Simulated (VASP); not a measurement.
# TiRh3 (P1) in VASP: a series of runs

The runs below take TiRh3 through single point, with PBEsol.

All numbers are computed with VASP 6.6.1; they aren't measurements. Logs are shortened: lines on timing, memory, paths and dates and some standing lists are left out, and cuts for length are marked.

## Step 1: The cell of the first run

The typed cell holds 4 atoms: a = 3.822 Å, b = 3.822 Å, c = 3.822 Å, α = 90.00°, β = 90.00°, γ = 90.00°.

## Step 2: Single point, PBEsol

File INCAR:

```
ALGO = Normal
EDIFF = 1E-6
ENCUT = 500
GGA = PS
GGA_COMPAT = F
ISIF = 2
ISMEAR = -1
LASPH = T
LCHARG = F
LREAL = F
LWAVE = F
NBANDS = 36
NELM = 120
PREC = Accurate
SIGMA = 0.1
```

File KPOINTS:

```
k-points
0
Gamma
  3 3 3
```

File POSCAR:

```
TiRh3
1.0
    3.8220000000      0.0000000000      0.0000000000
    0.0000000000      3.8220000000      0.0000000000
    0.0000000000      0.0000000000      3.8220000000
Ti Rh
1 3
Direct
    0.0611480190      0.0201373135     -0.0068207023
   -0.0034526704      0.4970400872      0.5136657349
    0.4847669998      0.0009233986      0.4872002978
    0.4902420877      0.4926694716      0.0023066427
```

Potentials or basis: VASP PAW PBE potentials, release 64 (Ti_sv, Rh_pv).

On the command line:

```sh
$ cat potpaw_PBE.64/Ti_sv/POTCAR potpaw_PBE.64/Rh_pv/POTCAR > POTCAR
$ mpirun -np 1 vasp_std > vasp.out
```

OUTCAR:

```text
EDIFF = 1E-6
   ENCUT = 500
   GGA = PS
   ISIF = 2
   ISMEAR = -1
   LASPH = T
   LREAL = F
   NELM = 120
   PREC = Accurate

 ion  position               nearest neighbor table
   1  0.061  0.020  0.993-   4 2.44   3 2.49   3 2.52   2 2.60   4 2.60   2 2.71   2 2.72   2 2.83
                             4 2.83   3 2.90   3 2.93   4 2.97
   2  0.997  0.497  0.514-   1 2.60   4 2.65   3 2.66   3 2.68   4 2.69   1 2.71   4 2.72   1 2.72
                             3 2.73   3 2.75   4 2.75   1 2.83
   3  0.485  0.001  0.487-   1 2.49   1 2.52   4 2.64   2 2.66   2 2.68   4 2.68   4 2.72   2 2.73
                             2 2.75   4 2.77   1 2.90   1 2.93
   4  0.490  0.493  0.002-   1 2.44   1 2.60   3 2.64   2 2.65   3 2.68   2 2.69   2 2.72   3 2.72
                             2 2.75   3 2.77   1 2.83   1 2.97

  LATTYP: Found a simple cubic cell.
 ALAT       =     3.8220000000

  Lattice vectors:

 A1 = (   3.8220000000,   0.0000000000,   0.0000000000)
 A2 = (   0.0000000000,   3.8220000000,   0.0000000000)
 A3 = (   0.0000000000,   0.0000000000,   3.8220000000)

Analysis of symmetry for initial positions (statically):
=====================================================================
 Subroutine PRICEL returns:
 Original cell was already a primitive cell.

 Routine SETGRP: Setting up the symmetry group for a
 simple cubic supercell.

 Subroutine GETGRP returns: Found  1 space group operations
 (whereof  1 operations were pure point group operations)
 out of a pool of 48 trial point group operations.

The static configuration has the point symmetry C_1 .

Analysis of symmetry for dynamics (positions and initial velocities):
=====================================================================
 Subroutine PRICEL returns:
 Original cell was already a primitive cell.

 Routine SETGRP: Setting up the symmetry group for a
 simple cubic supercell.

 Subroutine GETGRP returns: Found  1 space group operations
 (whereof  1 operations were pure point group operations)
 out of a pool of 48 trial point group operations.

The dynamic configuration has the point symmetry C_1 .

 Subroutine INISYM returns: Found  1 space group operations
 (whereof  1 operations are pure point group operations),
 and found     1 'primitive' translations

----------------------------------------------------------------------------------------
[... 83 lines left out ...]
   LASPH  =      T    aspherical Exc in radial PAW
   ENCUT  =  500.0 eV  36.75 Ry    6.06 a.u.   6.97  6.97  6.97*2*pi/ulx,y,z
   NELM   =    120;   NELMIN=  2; NELMDL= -5     # of ELM steps
   EDIFF  = 0.1E-05   stopping-criterion for ELM
   LREAL  =      F    real-space projection
   EDIFFG = 0.1E-04   stopping-criterion for IOM
   NSW    =      0    number of steps for IOM
   IBRION =     -1    ionic relax: 0-MD 1-quasi-New 2-CG
   NFREE  =      0    steps in history (QN), initial steepest desc. (CG)
   ISIF   =      2    stress and relaxation
   ISYM   =      2    0-nonsym 1-usesym 2-fastsym
   POTIM  = 0.5000    time-step for ionic-motion
   TEBEG  =    0.0;   TEEND  =   0.0 temperature during run
   PSTRESS=    0.0 pullay stress
   NELECT =      57.0000    total number of electrons
   NUPDOWN=      -1.0000    fix difference up-down
   EMIN   =  10.00;   EMAX   =-10.00  energy-range for DOS
   EFERMI =   0.00;   METHOD = LEGACY
   ISMEAR =    -1;   SIGMA  =   0.10  broadening in eV -4-tet -1-fermi 0-gaus
   EFERMI_NEDOS =   21; number of points for ismear=-14 and -15
   IALGO  =     38    algorithm
   IMIX   =      4    mixing-type and parameters
     AMIX     =   0.40;   BMIX     =  1.00
     AMIX_MAG =   1.60;   BMIX_MAG =  1.00
  volume/ion in A,a.u.               =      13.96        94.19
  Fermi-wavevector in a.u.,A,eV,Ry     =   1.648450  3.115119 36.972298  2.717387
  Thomas-Fermi vector in A             =   2.737737
   LORBIT       =      0    0 simple, 1 ext, 2 COOP (PROOUT), +10 PAW based schemes
   GGA     = PS    functional components
   LHFCALC =     F    Hartree Fock is set to
   AEXX    =    0.0000 exact exchange contribution
   IVDW    =     0    specifies the selected vdW correction
   LEPSILON=     F    determine dielectric tensor
   LRPA    =     F    only Hartree local field effects (RPA)
 non-spin polarized calculation
  energy-cutoff  :      500.00
  volume of cell :       55.83
 maximum number of plane-waves:      1426
   NGX = 13   NGY = 13   NGZ = 13

 number of electron      57.0000005 magnetization

 Free energy of the ion-electron system (eV)
  ---------------------------------------------------
  ext. energy  EPLUGINS =         0.00000000
  ---------------------------------------------------
  free energy    TOTEN  =       -35.04855896 eV

  energy without entropy =      -34.84177628  energy(sigma->0) =      -34.94516762

 E-fermi :  11.1357     XC(G=0): -13.7444

 val. band max:       11.1303121973   @ k =   0.0000  -0.3333   0.3333
 cond. band min:      11.1452142552   @ k =  -0.3333   0.3333   0.3333
 fundamental gap:      0.0149020579
 Fermi energy:        11.1357473172

 k-point     1 :       0.0000    0.0000    0.0000
  band No.  band energies     occupation
      1     -45.6059      2.00000
      2     -35.4109      2.00000
      3     -35.4007      2.00000
      4     -35.3723      2.00000
      5     -35.1208      2.00000
      6     -35.0846      2.00000
[... 535 lines left out ...]
     35      15.2778      0.00000
     36      15.5238      0.00000

------------------------ aborting loop because EDIFF is reached ----------------------------------------

  FORCE on cell =-STRESS in cart. coord.  units (eV):
  Direction    XX          YY          ZZ          XY          YZ          ZX
  --------------------------------------------------------------------------------------
  -------------------------------------------------------------------------------------
  Total        0.5598940      0.4001328      0.2594525      0.5162423     -0.2425095      0.3094001
  in kB       16.0673521     11.4826636      7.4455428     14.8146757     -6.9593272      8.8788953
  external PRESSURE =      11.6651861 kB  Pullay stress =       0.0000000 kB

 VOLUME and BASIS-vectors are now :
 -----------------------------------------------------------------------------
  energy-cutoff  :      500.00
  volume of cell :       55.83
      direct lattice vectors                 reciprocal lattice vectors
     3.822000000  0.000000000  0.000000000     0.261643119  0.000000000  0.000000000
     0.000000000  3.822000000  0.000000000     0.000000000  0.261643119  0.000000000
     0.000000000  0.000000000  3.822000000     0.000000000  0.000000000  0.261643119

 POSITION                                       TOTAL-FORCE (eV/Angst)
 -----------------------------------------------------------------------------------
      0.23371      0.07696      3.79593        -1.454282     -0.521147      0.075943
      3.80880      1.89969      1.96323        -0.451501      0.250511     -0.580878
      1.85278      0.00353      1.86208         1.053646     -0.345515      0.626038
      1.87371      1.88298      0.00882         0.852137      0.616152     -0.121103
 -----------------------------------------------------------------------------------
    total drift:                                0.000428      0.000185     -0.000098

  FREE ENERGIE OF THE ION-ELECTRON SYSTEM (eV)
  ---------------------------------------------------
  free  energy   TOTEN  =       -35.0485589561 eV

  energy  without entropy=      -34.8417762831  energy(sigma->0) =      -34.94516762
```

OSZICAR:

```text
N       E                     dE             d eps       ncg     rms          rms(c)
DAV:   1     0.732712523317E+03    0.73271E+03   -0.31486E+04  1008   0.184E+03
DAV:   2     0.577162888359E+01   -0.72694E+03   -0.70914E+03  1040   0.580E+02
DAV:   3    -0.361979346754E+02   -0.41970E+02   -0.40310E+02  1420   0.137E+02
DAV:   4    -0.382828887752E+02   -0.20850E+01   -0.20647E+01  1300   0.240E+01
DAV:   5    -0.383330202050E+02   -0.50131E-01   -0.50084E-01  1180   0.380E+00    0.203E+01
DAV:   6    -0.355373350787E+02    0.27957E+01   -0.10095E+01  1272   0.266E+01    0.869E+00
DAV:   7    -0.360165203299E+02   -0.47919E+00   -0.96205E+00  1296   0.209E+01    0.756E+00
DAV:   8    -0.350542034205E+02    0.96232E+00   -0.19042E+00  1380   0.100E+01    0.193E+00
DAV:   9    -0.350888599529E+02   -0.34657E-01   -0.33270E-01  1376   0.447E+00    0.212E+00
DAV:  10    -0.350667559437E+02    0.22104E-01   -0.65537E-02  1216   0.297E+00    0.142E+00
DAV:  11    -0.350532032349E+02    0.13553E-01   -0.12865E-01  1308   0.227E+00    0.578E-01
DAV:  12    -0.350487162240E+02    0.44870E-02   -0.19352E-02  1336   0.967E-01    0.131E-01
DAV:  13    -0.350485622358E+02    0.15399E-03   -0.73555E-04  1232   0.192E-01    0.250E-02
DAV:  14    -0.350485625003E+02   -0.26446E-06   -0.36407E-05  1240   0.705E-02    0.167E-02
DAV:  15    -0.350485592956E+02    0.32047E-05   -0.20818E-05  1372   0.461E-02    0.723E-03
DAV:  16    -0.350485589561E+02    0.33951E-06   -0.38056E-06  1064   0.153E-02
   1 F= -.35048559E+02 E0= -.34945168E+02  d E =-.206783E+00
```

It took 44 s on 1 thread of Intel Xeon 8481C, shared host; peak memory 0.16 GiB.

Results:

- Free energy: -35.0486 eV
- Pressure: 1.2 GPa
- Largest force: 1.547 eV/Å
- Band gap on the k mesh: zero (an odd number of electrons rules out a gap without spin polarisation)

Forces on the atoms (eV/Å):
```
Ti  -1.454 -0.521  0.076
Rh  -0.452  0.251 -0.581
Rh   1.054 -0.346  0.626
Rh   0.852  0.616 -0.121
```

Levels at points of the mesh, in eV from the Fermi level:
```csv
k point,band 25,band 26,band 27,band 28,band 29,band 30,band 31,band 32
"(0.00, 0.00, 0.00)",-0.23,0.74,1.21,1.25,1.27,1.98,2.50,3.05
```

Caveat: the k points lie up to 0.55 Å⁻¹ apart, too coarse for converged energies and pressures of a metal; the PAW data sets were made with another functional, which shifts forces and pressure a little.

## Step 3: Single point, PBEsol

File INCAR:

```
PREC = Accurate
ENCUT = 500
EDIFF = 1E-6
ISMEAR = -1
SIGMA = 0.1
LREAL = False
LASPH = True
NELM = 120
ALGO = Normal
ISIF = 2
LWAVE = False
LCHARG = False
GGA = PS
NBANDS = 36
GGA_COMPAT = False
```

File KPOINTS:

```
regular mesh
0
Gamma
  3 3 3
```

File POSCAR:

```
TiRh3
1.0
    3.8220000000      0.0000000000      0.0000000000
    0.0000000000      3.8220000000      0.0000000000
    0.0000000000      0.0000000000      3.8220000000
Ti Rh
1 3
Direct
    0.0460122986      0.0154232234     -0.0046560050
    0.0000606396      0.4972429364      0.5099216766
    0.4873140562      0.0019232317      0.4904853723
    0.4912223650      0.4936596104      0.0017587178
```

Potentials or basis: VASP PAW PBE potentials, release 64 (Ti_sv, Rh_pv).

On the command line:

```sh
$ cat potpaw_PBE.64/Ti_sv/POTCAR potpaw_PBE.64/Rh_pv/POTCAR > POTCAR
$ mpirun -np 1 vasp_std > vasp.out
```

OUTCAR:

```text
PREC = Accurate
   ENCUT = 500
   EDIFF = 1E-6
   ISMEAR = -1
   LREAL = False
   LASPH = True
   NELM = 120
   ISIF = 2
   GGA = PS

 ion  position               nearest neighbor table
   1  0.046  0.015  0.995-   4 2.50   3 2.54   3 2.56   2 2.62   4 2.62   2 2.70   2 2.72   2 2.80
                             4 2.80   3 2.85   3 2.88   4 2.91
   2  0.000  0.497  0.510-   1 2.62   3 2.66   4 2.66   3 2.68   1 2.70   4 2.70   4 2.70   1 2.72
                             3 2.73   4 2.75   3 2.75   1 2.80
   3  0.487  0.002  0.490-   1 2.54   1 2.56   4 2.65   2 2.66   2 2.68   4 2.69   4 2.71   2 2.73
                             2 2.75   4 2.76   1 2.85   1 2.88
   4  0.491  0.494  0.002-   1 2.50   1 2.62   3 2.65   2 2.66   3 2.69   2 2.70   2 2.70   3 2.71
                             2 2.75   3 2.76   1 2.80   1 2.91

  LATTYP: Found a simple cubic cell.
 ALAT       =     3.8220000000

  Lattice vectors:

 A1 = (   3.8220000000,   0.0000000000,   0.0000000000)
 A2 = (   0.0000000000,   3.8220000000,   0.0000000000)
 A3 = (   0.0000000000,   0.0000000000,   3.8220000000)

Analysis of symmetry for initial positions (statically):
=====================================================================
 Subroutine PRICEL returns:
 Original cell was already a primitive cell.

 Routine SETGRP: Setting up the symmetry group for a
 simple cubic supercell.

 Subroutine GETGRP returns: Found  1 space group operations
 (whereof  1 operations were pure point group operations)
 out of a pool of 48 trial point group operations.

The static configuration has the point symmetry C_1 .

Analysis of symmetry for dynamics (positions and initial velocities):
=====================================================================
 Subroutine PRICEL returns:
 Original cell was already a primitive cell.

[... 115 lines left out ...]
   ISMEAR =    -1;   SIGMA  =   0.10  broadening in eV -4-tet -1-fermi 0-gaus
   EFERMI_NEDOS =   21; number of points for ismear=-14 and -15
   IALGO  =     38    algorithm
   IMIX   =      4    mixing-type and parameters
     AMIX     =   0.40;   BMIX     =  1.00
     AMIX_MAG =   1.60;   BMIX_MAG =  1.00
  volume/ion in A,a.u.               =      13.96        94.19
  Fermi-wavevector in a.u.,A,eV,Ry     =   1.648450  3.115119 36.972298  2.717387
  Thomas-Fermi vector in A             =   2.737737
   LORBIT       =      0    0 simple, 1 ext, 2 COOP (PROOUT), +10 PAW based schemes
   GGA     = PS    functional components
   LHFCALC =     F    Hartree Fock is set to
   AEXX    =    0.0000 exact exchange contribution
   IVDW    =     0    specifies the selected vdW correction
   LEPSILON=     F    determine dielectric tensor
   LRPA    =     F    only Hartree local field effects (RPA)
 non-spin polarized calculation
  energy-cutoff  :      500.00
  volume of cell :       55.83
 maximum number of plane-waves:      1426
   NGX = 13   NGY = 13   NGZ = 13

 number of electron      57.0000001 magnetization

 Free energy of the ion-electron system (eV)
  ---------------------------------------------------
  ext. energy  EPLUGINS =         0.00000000
  ---------------------------------------------------
  free energy    TOTEN  =       -35.15062792 eV

  energy without entropy =      -34.93393151  energy(sigma->0) =      -35.04227972

 E-fermi :  11.1220     XC(G=0): -13.7554

 val. band max:       11.1108233391   @ k =   0.0000  -0.3333   0.3333
 cond. band min:      11.1249585726   @ k =   0.0000  -0.3333   0.3333
 fundamental gap:      0.0141352335
 Fermi energy:        11.1220271128

 k-point     1 :       0.0000    0.0000    0.0000
  band No.  band energies     occupation
      1     -45.6333      2.00000
      2     -35.4115      2.00000
      3     -35.4052      2.00000
      4     -35.3883      2.00000
      5     -35.1128      2.00000
      6     -35.0900      2.00000
[... 535 lines left out ...]
     35      15.2950      0.00000
     36      15.4485      0.00000

------------------------ aborting loop because EDIFF is reached ----------------------------------------

  FORCE on cell =-STRESS in cart. coord.  units (eV):
  Direction    XX          YY          ZZ          XY          YZ          ZX
  --------------------------------------------------------------------------------------
  -------------------------------------------------------------------------------------
  Total       -0.0662707     -0.1800368     -0.2768941      0.2961097     -0.1577553      0.2033899
  in kB       -1.9017795     -5.1665400     -7.9460663      8.4975000     -4.5271252      5.8367087
  external PRESSURE =      -5.0047953 kB  Pullay stress =       0.0000000 kB

 VOLUME and BASIS-vectors are now :
 -----------------------------------------------------------------------------
  energy-cutoff  :      500.00
  volume of cell :       55.83
      direct lattice vectors                 reciprocal lattice vectors
     3.822000000  0.000000000  0.000000000     0.261643119  0.000000000  0.000000000
     0.000000000  3.822000000  0.000000000     0.000000000  0.261643119  0.000000000
     0.000000000  0.000000000  3.822000000     0.000000000  0.000000000  0.261643119

 POSITION                                       TOTAL-FORCE (eV/Angst)
 -----------------------------------------------------------------------------------
      0.17586      0.05895      3.80420        -1.069371     -0.386237      0.062558
      0.00023      1.90046      1.94892        -0.530722      0.242238     -0.418607
      1.86251      0.00735      1.87464         0.874360     -0.338732      0.447182
      1.87745      1.88677      0.00672         0.725733      0.482730     -0.091133
 -----------------------------------------------------------------------------------
    total drift:                                0.000256      0.000417     -0.000049

  FREE ENERGIE OF THE ION-ELECTRON SYSTEM (eV)
  ---------------------------------------------------
  free  energy   TOTEN  =       -35.1506279249 eV

  energy  without entropy=      -34.9339315124  energy(sigma->0) =      -35.04227972
```

Run time: 32 s. Hardware: 1 thread of Intel Xeon 8481C, shared host; peak memory 0.16 GiB.

Results:

| Item | Value |
| --- | --- |
| Free energy | -35.1506 eV |
| Pressure | -0.5 GPa |
| Largest force | 1.139 eV/Å |
| Band gap on the k mesh | zero (an odd number of electrons rules out a gap without spin polarisation) |

Forces on the atoms (eV/Å):
```
Ti  -1.069 -0.386  0.063
Rh  -0.531  0.242 -0.419
Rh   0.874 -0.339  0.447
Rh   0.726  0.483 -0.091
```

Caveat: the k points lie up to 0.55 Å⁻¹ apart, too coarse for converged energies and pressures of a metal; the PAW data sets were made with another functional, which shifts forces and pressure a little.

## Step 4: Single point, PBEsol

File INCAR:

```
SYSTEM = TiRh3
ALGO = Normal ; EDIFF = 1E-6
ENCUT = 500 ; GGA = PS
GGA_COMPAT = .FALSE. ; ISIF = 2
ISMEAR = -1 ; LASPH = .TRUE.
LCHARG = .FALSE. ; LREAL = .FALSE.
LWAVE = .FALSE. ; NBANDS = 36
NELM = 120 ; PREC = Accurate
SIGMA = 0.1
```

File KPOINTS:

```
k-points
0
G
  3 3 3
  0 0 0
```

File POSCAR:

```
TiRh3
1.0
    3.8220000000      0.0000000000      0.0000000000
    0.0000000000      3.8220000000      0.0000000000
    0.0000000000      0.0000000000      3.8220000000
Ti Rh
1 3
Direct
    0.0488134458      0.0163390687     -0.0049756405
   -0.0001938068      0.4971307417      0.5105580740
    0.4866623595      0.0019230451      0.4898919928
    0.4908255199      0.4933459755      0.0018643801
```

On the command line:

```sh
$ cat potpaw_PBE.64/Ti_sv/POTCAR potpaw_PBE.64/Rh_pv/POTCAR > POTCAR
$ mpirun -np 1 vasp_std > vasp.out
```

It took 22 s on 1 thread of Intel Xeon 8481C, shared host; peak memory 0.16 GiB.

It converged, with:

```yaml
Free_energy: -35.1316 eV
Pressure: -0.2 GPa
Largest_force: 1.214 eV/Å
Band_gap_on_the_k_mesh: zero (an odd number of electrons rules out a gap without spin polarisation)
```

Forces in eV/Å, atoms in the order of the input:
```
Ti  -1.140 -0.413  0.064
Rh  -0.545  0.250 -0.446
Rh   0.920 -0.353  0.480
Rh   0.764  0.515 -0.098
```

Stress tensor (GPa, compression positive):
```
 0.14  0.96  0.65
 0.96 -0.20 -0.50
 0.65 -0.50 -0.50
```

Levels at points of the mesh, in eV from the Fermi level:
```tsv
k point	band 25	band 26	band 27	band 28	band 29	band 30	band 31	band 32	band 33	band 34
(0.00, 0.00, 0.00)	-0.25	0.78	1.23	1.26	1.27	2.16	2.55	3.13	3.18	3.25
```

Caveat: the k points lie up to 0.55 Å⁻¹ apart, too coarse for converged energies and pressures of a metal; the PAW data sets were made with another functional, which shifts forces and pressure a little.

[end of part 1 of 2]
